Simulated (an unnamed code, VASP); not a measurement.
# PtSe2 (Sudovikovite) in two plane-wave programs

One calculation is typed for both programs; each brings its own data sets. How far apart do they land? The structure shown is the start of the unnamed-code relaxation below; VASP solves that cell, so the two are compared at the walk's first step.

Calculated with the unnamed code; plane waves, with VASP 6.6.1 beside it; PBE with D3(BJ).

### 1. Starting point

Symmetry: P-3m1, No. 164, trigonal system. The conventional cell has a = 3.847 Å, b = 3.847 Å, c = 4.754 Å, α = 90.00°, β = 90.00°, γ = 120.00°. Nearest to Se lie 3 Pt at 2.55 Å. Nearest to Pt lie 6 Se at 2.55 Å. Farther neighbours and most contacts between anions are not listed.

### 2. The unnamed code: relaxation, PBE with D3(BJ)

The unnamed code runs on its PAW soft_1 files.

The two programs are compared at the cell with which this relaxation starts, whose forces are those of its first step.

Contents of input.yaml:

```yaml
crystal:
  lattice:
    - [3.8473025823, 0.0, 0.0]
    - [-1.9236512912, 3.3318617723, 0.0]
    - [0.0, 0.0, 4.7540875857]
  atoms:
    - { symbol: Se, position: [0.3333333333, 0.6666666667, 0.2649157669] }
    - { symbol: Se, position: [0.6666666667, 0.3333333333, 0.7350842331] }
    - { symbol: Pt, position: [0.0, 0.0, 0.0] }
kpoints:
  mp_grid: { grid: [15, 15, 10] }
hamiltonian:
  xc: pbe
  dispersion: d3bj
  pseudopotentials: { kind: paw, paw: { folder: soft_1 } }
scf:
  occupations: { method: methfessel_paxton, width: 0.2 }
output:
  forces: true
  stress: true
  eigenvalues: true
relax:
  adjacent_minimum: "off"
  f_tol: 0.001
  max_steps: 60
  cell: { stress_tol: 0.01, fix: [a, b, gamma] }
```

Run with:

```bash
$ dft run input.yaml --threads 4 --pin off --max-ram 10240MiB --backend cpu --events-out ev --progress --plain --runs-dir out
```

Numbers of over 12 decimals in the logs are rounded to 6 here.

The program printed:

```text
Engine: dft, x86_64-unknown-linux-gnu
Pseudopotentials: kind: paw
Pseudopotential: Se, paw, valence charge 16, recommended cutoff 420 eV (normal), soft_1/Se.paw
Pseudopotential: Pt, paw, valence charge 18, recommended cutoff 420 eV (normal), soft_1/Pt.paw
Functional definition: PBE
  parameter kappa = 0.804
  parameter beta = 0.066725
  exchange = pbe_x(kappa = kappa, mu = beta*pi^2/3)
  correlation = pbe_c(beta = beta)
Crystal: 3 atoms, lattice volume = 60.941 Å³
Basis set: ecut = 420 eV, 1167 PW (Γ), exchange–correlation on 54×54×64 points (8 copies of the dense FFT grid, shifted against one another)
Bands: 30, of which v1, the nominal top of the filled ones, is band 25 counted from 1 (24 counted from 0)
Symmetry: 12 space group operations
Space group: P-3m1 (ITA 164), of the structure as read, at distance tolerance 3.9e-5 Å
k-points: 238 of 2250
Non-local potential: Se, projectors of the file, l = 0: 2, l = 1: 2, l = 2: 3, l = 3: 1
Non-local potential: Pt, projectors of the file, l = 0: 3, l = 1: 2, l = 2: 2, l = 3: 1
PAW form: soft (Blöchl's): semilocal exchange-correlation on the pseudo side does not see the compensation charge
PAW one-centre angular grid: Se, 590 points (default); XC on 64 Gauss nodes
PAW one-centre angular grid: Pt, 590 points (default); XC on 64 Gauss nodes
Initial density: superposition of atomic densities (chi_scale 0.1, normalization cell, long waves kept (reshape's long-wave potential 0.01 eV rms))
Initial wavefunctions: pseudopotential atomic-orbital guess
Functional: x = pbe(κ = 0.804, μ = 0.219515), c = pbe(β = 0.066725)
SCF iter   1: F=—  HF=-23465.554001 eV  |F-HF|=—  |Δ(HF+E_count)|=         —  Δρ=4.70e-2  dr2=6.61e-1  ethr=3.10e-3  ⟨swp⟩=5.0  Hψ=25702  notcnv=0
preconditioner: auto → Kerker (q_TF=auto, 2.640 Å⁻¹)  [metal: Δε(μ)=0.039 eV  Ē_g=9.839 eV  σ=0.200 eV  W_gap=0.16  n_scr=20 (ndim 8)  ℏωp=22.3 eV  f_vac=0.009  D(μ)=0.68/eV (n_scr^D=2)]
SCF iter   2: F=—  HF=-23465.457571 eV  |F-HF|=—  |Δ(HF+E_count)|=   9.64e-2  S|Δr|=    0.00e0  Δρ=2.62e-2  dr2=2.22e-1  ethr=1.32e-3  ⟨swp⟩=2.0  Hψ=9959  notcnv=0  defer=82
SCF iter   3: F=—  HF=-23465.413767 eV  |F-HF|=—  |Δ(HF+E_count)|=   4.38e-2  S|Δr|=    0.00e0  Δρ=3.45e-3  dr2=1.48e-2  ethr=4.43e-4  ⟨swp⟩=2.0  Hψ=10210  notcnv=0  defer=82
SCF iter   4: F=—  HF=-23465.413566 eV  |F-HF|=—  |Δ(HF+E_count)|=   2.01e-4  S|Δr|=    0.00e0  Δρ=1.15e-3  dr2=1.72e-3  ethr=2.97e-5  ⟨swp⟩=2.0  Hψ=11936  notcnv=0  defer=82
SCF iter   5: F=—  HF=-23465.412801 eV  |F-HF|=—  |Δ(HF+E_count)|=   7.65e-4  S|Δr|=    0.00e0  Δρ=6.50e-4  dr2=5.50e-4  ethr=3.44e-6  ⟨swp⟩=2.0  Hψ=11995  notcnv=0  defer=82
SCF iter   6: F=—  HF=-23465.412806 eV  |F-HF|=—  |Δ(HF+E_count)|=   4.26e-6  S|Δr|=    0.00e0  Δρ=2.36e-4  dr2=3.47e-5  ethr=1.10e-6  ⟨swp⟩=2.0  Hψ=9343  notcnv=0  defer=82
SCF iter   7: F=—  HF=-23465.412799 eV  |F-HF|=—  |Δ(HF+E_count)|=   6.51e-6  S|Δr|=    0.00e0  Δρ=6.10e-5  dr2=3.30e-6  ethr=6.94e-8  ⟨swp⟩=2.0  Hψ=12741  notcnv=0  defer=82
SCF iter   8: F=—  HF=-23465.412800 eV  |F-HF|=—  |Δ(HF+E_count)|=   9.94e-7  S|Δr|=    0.00e0  Δρ=2.28e-5  dr2=5.16e-7  ethr=6.60e-9  ⟨swp⟩=2.0  Hψ=9748  notcnv=0  defer=82
SCF iter   9: F=-23465.412800 eV  HF=-23465.412800 eV  |F-HF|=2.71e-8  |Δ(HF+E_count)|=   1.93e-7  S|Δr|=    0.00e0  Δρ=7.13e-6  dr2=3.75e-8  ethr=2.00e-10  ⟨swp⟩=6.7  Hψ=31916  notcnv=0
SCF 1 converged in 9 iterations: F = -23465.412800 eV  dr2 = 3.75e-8
  greatest PAW one-centre occupation: 1.000 electrons in one spin orbital (limit 2), on the Pt atom at site 2 (counted from 0), in its partial waves of l = 0
relax step   1: F+E_penalty+E_count = -23465.41280041 eV  Δ(F+E_penalty+E_count) = +0.000e0 eV  max|allowed force component| = 1.735e-1 eV/Å  Δτ_max = 0.0000 Å  P = -3.824 GPa  Ω = 60.941 Å³  fix = [a, b, gamma]  reactions: a -4.941, b -4.941 GPa  (9 SCF iters, dr2 threshold 1.00e-7 eV, accepted)
[...]
relax step   2: F+E_penalty+E_count = -23465.41392877 eV  Δ(F+E_penalty+E_count) = -1.128e-3 eV  max|allowed force component| = 2.074e-1 eV/Å  Δτ_max = 0.0223 Å  P = -1.651 GPa  Ω = 60.188 Å³  energy of the carried Pulay correction = +1.888e-4 eV  fix = [a, b, gamma]  reactions: a -2.935, b -2.935 GPa  (5 SCF iters, dr2 threshold 3.00e-7 eV, accepted)
[...]
relax step   3: F+E_penalty+E_count = -23465.41757620 eV  Δ(F+E_penalty+E_count) = -3.647e-3 eV  max|allowed force component| = 7.798e-3 eV/Å  Δτ_max = 0.0203 Å  P = -2.485 GPa  Ω = 60.065 Å³  energy of the carried Pulay correction = +2.197e-4 eV  fix = [a, b, gamma]  reactions: a -3.762, b -3.762 GPa  (5 SCF iters, dr2 threshold 3.00e-7 eV, accepted)
[...]
relax step   4: F+E_penalty+E_count = -23465.41758796 eV  Δ(F+E_penalty+E_count) = -1.176e-5 eV  max|allowed force component| = 1.136e-4 eV/Å  Δτ_max = 0.0021 Å  P = -2.528 GPa  Ω = 60.163 Å³  energy of the carried Pulay correction = +1.950e-4 eV  fix = [a, b, gamma]  reactions: a -3.791, b -3.791 GPa  (4 SCF iters, dr2 threshold 1.20e-8 eV, accepted)
[...]
relax step   5: F+E_penalty+E_count = -23465.41741036 eV  Δ(F+E_penalty+E_count) = +1.776e-4 eV  max|allowed force component| = 1.287e-4 eV/Å  Δτ_max = 0.0000 Å  P = -2.526 GPa  Ω = 60.163 Å³  fix = [a, b, gamma]  reactions: a -3.787, b -3.787 GPa  stress off target by 3.55e-3 GPa on what of the cell is left free  SCF on the basis re-selected at this cell (its energy is not comparable with the rows above)  (6 SCF iters)
basis re-selected at this cell: Δ(F+E_penalty+E_count) = +1.776e-4 eV, ΔP = +0.002 GPa vs the last step (what re-selecting the basis moved, of the pressure what is left beyond the Pulay correction that the steps carried, after the strain that the cell walked since its last selection, with what the two solves' SCF thresholds leave and, on support functions, any second-order correction that the steps lacked; it is no m [...]
SCF converged after 6 iterations
Stability not checked: this state was not tested for a lower state beside it, because cold or Methfessel-Paxton smearing, or corrected tetrahedra, fill the levels in a way that the test cannot read (fill_not_monotonic; see scf.lower_state_search)
Free energy (F): -23465.417410 eV
Harris-Foulkes:  -23465.417410 eV  (|F-HF|=3.64e-12)
Internal energy: -23465.418034 eV  (E = F + TS)
E sigma→0 (E₀):  -23465.417566 eV
Entropy (-TS):   0.000624 eV (0.208 meV/atom)
Fermi energy:    13.006999 eV
--- Per-component energies (eV) ---
  E_band       = -964.605331
  E_kinetic    = 816.646933
  E_local      = -6894.514720  (includes V_loc(G=0)·N_el)
  E_nonlocal   = -503.844812
  E_hartree    = 3382.418678
  E_xc         = -402.508816
  E_vxc        = -452.226080  (∫ρ·V_xc dr)
  E_paw        = -13744.730943  (= ΣΔE_a)
  E_vpaw       = -695.504369  (= ΣTr[D̂ρ^β])
  E_aug_tail   = 0.000355  (compensation charges beyond the density's cutoff)
  E_ewald      = -6117.432509
  E_disp       = -1.452200  (pairwise vdW)
  E_smearing   = 0.000624  (= −TS)
  E_closure    = 0.000000  (closes the sum)
  Σ components = -23465.417410   (vs F -23465.417410, Δ=0.00e0)
--- Forces (eV/Å), atoms counted from 1 ---
  atom   1  Se    -0.00000000     0.00000000     0.00012866
  atom   2  Se     0.00000000     0.00000000    -0.00012866
  atom   3  Pt     0.00000000     0.00000000     0.00000000
  max |Σ_I F_I| component: 4.05e-18 eV/Å
--- Stress (GPa, compression-positive) ---
       -3.786953       0.000000      -0.000000
        0.000000      -3.786953      -0.000000
       -0.000000      -0.000000      -0.003554
  P = ⅓ Tr σ = -2.5258 GPa (-25.258 kbar)
--- Band table (eV; the first three rows and the last of 238) ---
  k-point 0: bands = [... 21 lower, 10.7567, 11.9596, 11.9596, 13.8691, 14.0108, 14.0108, 16.2848, 16.9058, ... 1 higher]
  k-point 1: bands = [... 21 lower, 10.7518, 11.8697, 11.8697, 13.5423, 14.1412, 14.1412, 16.3947, 17.2238, ... 1 higher]
  k-point 2: bands = [... 21 lower, 10.7310, 11.6621, 11.6621, 12.8251, 14.4648, 14.4648, 16.7470, 17.8769, ... 1 higher]
  k-point 237: bands = [... 21 lower, 8.8958, 9.7376, 10.6146, 10.6146, 15.4053, 15.4053, 19.4214, 20.4029, ... 1 higher]
--- Relaxed structure (4 steps of the walk, 4 accepted, 1 SCFs on fresh bases) ---
  F+E_penalty+E_count = -23465.41741036 eV   max|allowed force component| = 1.287e-4 eV/Å   (the final SCF, on the basis selected at the relaxed cell)
  cell:  # Å, volume = 60.1634 Å³
    - [3.847303, 2.8867396041481788e-11, -1.5736400390834308e-18]
    - [-1.923651, 3.331862, 0]
    - [-1.944537091668404e-18, -1.1226790133239634e-18, 4.693414]
  atoms:
    - { symbol: Se, position: [0.333333, 0.666667, 0.264057] }
    - { symbol: Se, position: [0.666667, 0.333333, 0.735943] }
    - { symbol: Pt, position: [0, 0, 0] }
```

It took 71 s on 4 threads of Intel Xeon at 2.50GHz (Skylake/Cascade Lake), shared host; peak memory 0.67 GiB.

In the SCF lines HF is the Harris–Foulkes energy and dr2 the Hartree energy of the density residual, in eV; the loop may stop once dr2 is under the threshold and the program's other checks hold. Hψ counts applications of the Hamiltonian.

### 3. VASP: single point, PBE with D3(BJ), start cell, pair 1

The same cell, functional, mesh and smearing now go to VASP, with its own data sets.

Lines of VASP's logs that name or quote its potential files are left out.

Contents of INCAR:

```
SYSTEM = PtSe2
PREC = Accurate
ENCUT = 400
EDIFF = 1E-06
NELM = 120
ISMEAR = 1
SIGMA = 0.2
LREAL = .FALSE.
ALGO = Normal
GGA = PE
IVDW = 12
NBANDS = 17
LASPH = .TRUE.
LORBIT = 11
LWAVE = .FALSE.
LCHARG = .FALSE.
ISIF = 2
GGA_COMPAT = .FALSE.
KPAR = 2
```

Contents of POSCAR:

```
PtSe2
1.0
    3.8473030000      0.0000000000      0.0000000000
   -1.9236510000      3.3318620000      0.0000000000
    0.0000000000      0.0000000000      4.7540880000
Se Pt
2 1
Direct
    0.3333331967      0.6666665666      0.2649157946
    0.6666665434      0.3333334334      0.7350842054
    0.0000000000      0.0000000000      0.0000000000
```

Contents of KPOINTS:

```
Automatic mesh
0
Gamma
15 15 10
0 0 0
```

Potentials, in the order of the species: Se and Pt (PBE family, release 64).

Run with:

```bash
$ mpirun -np 2 vasp_std
```

The program printed:

```text
[banner, memory and clock lines left out]
running    2 mpi-ranks, on    1 nodes
 distrk:  each k-point on    1 cores,    2 groups
 distr:  one band on    1 cores,    1 groups

 POSCAR found type information on POSCAR SePt
 POSCAR found :  2 types and       3 ions
 LDA part: xc-table for (Slater+PW92), standard interpolation
 POSCAR, INCAR and KPOINTS ok, starting setup
 FFT: planning ... GRIDC
 FFT: planning ... GRID_SOFT
 FFT: planning ... GRID
 WAVECAR not read
 entering main loop
       N       E                     dE             d eps       ncg     rms          rms(c)
DAV:   1     0.917110312736E+02    0.91711E+02   -0.86247E+03  8236   0.911E+02
DAV:   2    -0.111287141898E+02   -0.10284E+03   -0.10011E+03 10234   0.195E+02
DAV:   3    -0.148942581747E+02   -0.37655E+01   -0.37405E+01  9662   0.383E+01
DAV:   4    -0.149191538630E+02   -0.24896E-01   -0.24888E-01 10506   0.344E+00
DAV:   5    -0.149194154482E+02   -0.26159E-03   -0.26158E-03 10123   0.331E-01    0.113E+01
DAV:   6    -0.144605036916E+02    0.45891E+00   -0.48647E+00  8217   0.194E+01    0.755E+00
DAV:   7    -0.142135384867E+02    0.24697E+00   -0.92395E-01  8218   0.934E+00    0.358E+00
DAV:   8    -0.142025613350E+02    0.10977E-01   -0.64624E-02  8815   0.164E+00    0.840E-01
DAV:   9    -0.141996273648E+02    0.29340E-02   -0.90105E-03  9539   0.911E-01    0.209E-01
DAV:  10    -0.141997311029E+02   -0.10374E-03   -0.13904E-03  9353   0.222E-01    0.351E-02
DAV:  11    -0.141997355335E+02   -0.44306E-05   -0.43046E-05 10756   0.552E-02    0.247E-02
DAV:  12    -0.141997356854E+02   -0.15192E-06   -0.69130E-06  8838   0.190E-02
   1 F= -.15632683E+02 E0= -.15632933E+02  d E =0.749778E-03
```

Hardware: 2 MPI ranks of Intel Xeon Platinum 8259CL at 2.50GHz (Skylake/Cascade Lake), shared host.

Parts of OUTCAR (step 3):

```text
ion  position               nearest neighbor table
   1  0.333  0.667  0.265-   3 2.55   3 2.55   3 2.55
   2  0.667  0.333  0.735-   3 2.55   3 2.55   3 2.55
   3  0.000  0.000  0.000-   1 2.55   2 2.55   2 2.55   1 2.55   1 2.55   2 2.55

  LATTYP: Found a hexagonal cell.
 ALAT       =     3.8473030000
 C/A-ratio  =     1.2356936794

 Subroutine GETGRP returns: Found 12 space group operations
 (whereof 12 operations were pure point group operations)

The static configuration has the point symmetry D_3d.

 Found    238 irreducible k-points:

   k-points           NKPTS =    238   k-points in BZ     NKDIM =    238   number of bands    NBANDS=     17

   dimension x,y,z NGX =    28 NGY =   28 NGZ =   32
   dimension x,y,z NGXF=    56 NGYF=   56 NGZF=   64

   ENCUT  =  400.0 eV  29.40 Ry    5.42 a.u.   6.27  6.27  7.75*2*pi/ulx,y,z

   NELECT =      22.0000    total number of electrons

 k-points in reciprocal lattice and weights: Automatic mesh
   0.00000000  0.00000000  0.00000000       0.000
   0.06666667  0.00000000  0.00000000       0.003
   0.13333333  0.00000000  0.00000000       0.003
   0.20000000  0.00000000  0.00000000       0.003
   0.26666667  0.00000000  0.00000000       0.003
   0.33333333  0.00000000  0.00000000       0.003
   0.40000000  0.00000000  0.00000000       0.003
   0.46666667  0.00000000  0.00000000       0.003
   0.06666667  0.06666667  0.00000000       0.003
[...]
0.33333333  0.26666667  0.50000000       0.005
   0.33333333  0.33333333  0.50000000       0.001

 average (electrostatic) potential at core
       1 -52.8955       2 -52.8955       3 -68.5428

 E-fermi :   6.3094

 k-point     1 :       0.0000    0.0000    0.0000
  band No.  band energies     occupation
    ...
      6       2.7411      2.00000
      7       2.7411      2.00000
      8       4.0582      2.00000
      9       5.3121      2.00000
     10       5.3121      2.00000
     11       7.1468     -0.00000
     12       7.3182     -0.00000
     13       7.3182     -0.00000
     14       9.6801     -0.00000
     15      10.1634     -0.00000
    ...

 k-point     2 :       0.0667    0.0000    0.0000
  band No.  band energies     occupation
    ...
      6       2.6816      2.00000
      7       2.7066      2.00000
      8       3.9418      2.00000
      9       5.1017      2.00000
     10       5.2287      2.00000
     11       6.6518     -0.03605
     12       7.3918     -0.00000
     13       7.6920     -0.00000
     14       9.9766     -0.00000
     15      10.4487      0.00000
    ...

 k-point     3 :       0.1333    0.0000    0.0000
  band No.  band energies     occupation
    ...
      7       2.6164      2.00000
      8       3.5982      2.00000
      9       4.7492      2.00000
     10       4.9991      2.00000
     11       6.0735      2.07025
     12       7.5918     -0.00000
     13       7.9171     -0.00000
     14      10.6430      0.00000
     15      11.1295      0.00000
     16      13.0258      0.00000
    ...

 Edisp (eV)   -1.43295

  Total      -1.90176    -1.90176    -0.62851    -0.00000     0.00000    -0.00000
  in kB     -49.99822   -49.99822   -16.52399    -0.00001     0.00000    -0.00000
  external pressure =      -38.84 kB  Pullay stress =        0.00 kB

  energy-cutoff  :      400.00
  volume of cell :       60.94
      direct lattice vectors                 reciprocal lattice vectors
     3.847303000  0.000000000  0.000000000     0.259922340  0.150066200  0.000000000
    -1.923651000  3.331862000  0.000000000     0.000000000  0.300132478  0.000000000
     0.000000000  0.000000000  4.754088000     0.000000000  0.000000000  0.210345286

 POSITION                                       TOTAL-FORCE (eV/Angst)
 -----------------------------------------------------------------------------------
      0.00000      2.22124      1.25943         0.000000     -0.000000     -0.168476
      1.92365      1.11062      3.49465         0.000000      0.000000      0.168476
      0.00000      0.00000      0.00000        -0.000000      0.000000      0.000000
 -----------------------------------------------------------------------------------
    total drift:                                0.000312     -0.000000     -0.000000

  FREE ENERGIE OF THE ION-ELECTRON SYSTEM (eV)
  ---------------------------------------------------
  free  energy   TOTEN  =       -15.6326834721 eV

  energy  without entropy=      -15.6334332502  energy(sigma->0) =      -15.63293340

 total charge
# of ion       s       p       d       tot
------------------------------------------
    1        1.490   2.195   0.065   3.750
    2        1.490   2.195   0.065   3.750
    3        0.656   0.629   8.007   9.292
--------------------------------------------------
tot          3.636   5.019   8.137  16.792

[... 3 further parts left out ...]
```

The run ends at a pressure of -3.88 GPa, with forces up to 0.17 eV/Å.

### 4. Side by side

Known differences besides the potentials themselves: the data sets hold 50 valence electrons in the unnamed code (on its PAW soft_1 files) and 22 in VASP; the cutoff is 420 eV in the unnamed code and 400 eV in VASP. Total energies have different zeros and are not compared.

Forces (eV/Å; atoms numbered as in POSCAR):

```
atom       unnamed x, y, z          VASP x, y, z
 Se1  0.000, 0.000, -0.174  0.000, 0.000, -0.168
 Se2   0.000, 0.000, 0.174   0.000, 0.000, 0.168
 Pt3   0.000, 0.000, 0.000   0.000, 0.000, 0.000
```

The forces differ by 2.4 meV/Å r.m.s., which is 3.0 % of the r.m.s. force of 0.079 eV/Å (both taken over all components).

### 5. The unnamed code: relaxation, PBE with D3(BJ)

The two programs are compared at the cell with which this relaxation starts, whose forces are those of its first step. The cell compared in this pair holds 61.35 Å³, against 60.94 Å³ for the pair before.

The structure compared here is the start of the unnamed-code relaxation; VASP solves that cell, so the two are compared at the walk's first step.

input.yaml, the sections that differ from step 2:

```yaml
crystal:
  lattice:
    - [3.8850212351, 0.0, 0.0]
    - [-1.9425106176, 3.3645270838, 0.0]
    - [0.0, 0.0, 4.6934144243]
  atoms:
    - { symbol: Se, position: [0.3333333333, 0.6666666667, 0.2640565308] }
    - { symbol: Se, position: [0.6666666667, 0.3333333333, 0.7359434692] }
    - { symbol: Pt, position: [0.0, 0.0, 0.0] }
# kpoints, hamiltonian, scf, output, relax: as in step 2
```

Run with:

```bash
$ dft run input.yaml --threads 4 --pin off --max-ram 10240MiB --backend cpu --events-out ev --progress --plain --runs-dir out
```

The program printed:

```text
[...]
Crystal: 3 atoms, lattice volume = 61.349 Å³
Basis set: ecut = 420 eV, 1203 PW (Γ), exchange–correlation on 54×54×64 points (8 copies of the dense FFT grid, shifted against one another)
Bands: 30, of which v1, the nominal top of the filled ones, is band 25 counted from 1 (24 counted from 0)
Symmetry: 12 space group operations
[...]
k-points: 238 of 2250
[...]
cell:  # Å, volume = 60.5899 Å³
    - [3.885021, 2.8867480153515974e-11, -8.893331761351878e-19]
    - [-1.942511, 3.364527, -8.893331761123104e-19]
    - [-1.0743851588610961e-18, -1.8608896820453976e-18, 4.635351]
  atoms:
    - { symbol: Se, position: [0.333333, 0.666667, 0.263090] }
    - { symbol: Se, position: [0.666667, 0.333333, 0.736910] }
    - { symbol: Pt, position: [0, 0, 2.464053272880018e-19] }
[key lines of the parts left out:]
SCF converged after 6 iterations
Free energy (F): -23465.383015 eV
Fermi energy:    12.842338 eV
P = ⅓ Tr σ = -3.7072 GPa (-37.072 kbar)
```

Elapsed: 66 s, on 4 threads of Intel Xeon at 2.50GHz (Skylake/Cascade Lake), shared host; peak memory 0.67 GiB.

(Continued in part 2 of 2.)

[Lines on the potential files, build, host, timing and source positions are cut from VASP's logs without a mark.]

[Logs are printed without paths, hosts, clocks, repeated set-up lines and the standing remarks that a program may print on its own settings, such as how far it seeks lower states.]

[Hosts, paths, dates, database ids (printed as entryN), source tags and the programs' standing remarks are cut or masked in the printed files.]

[VASP runs that did not converge can be left out without a line of their own.]
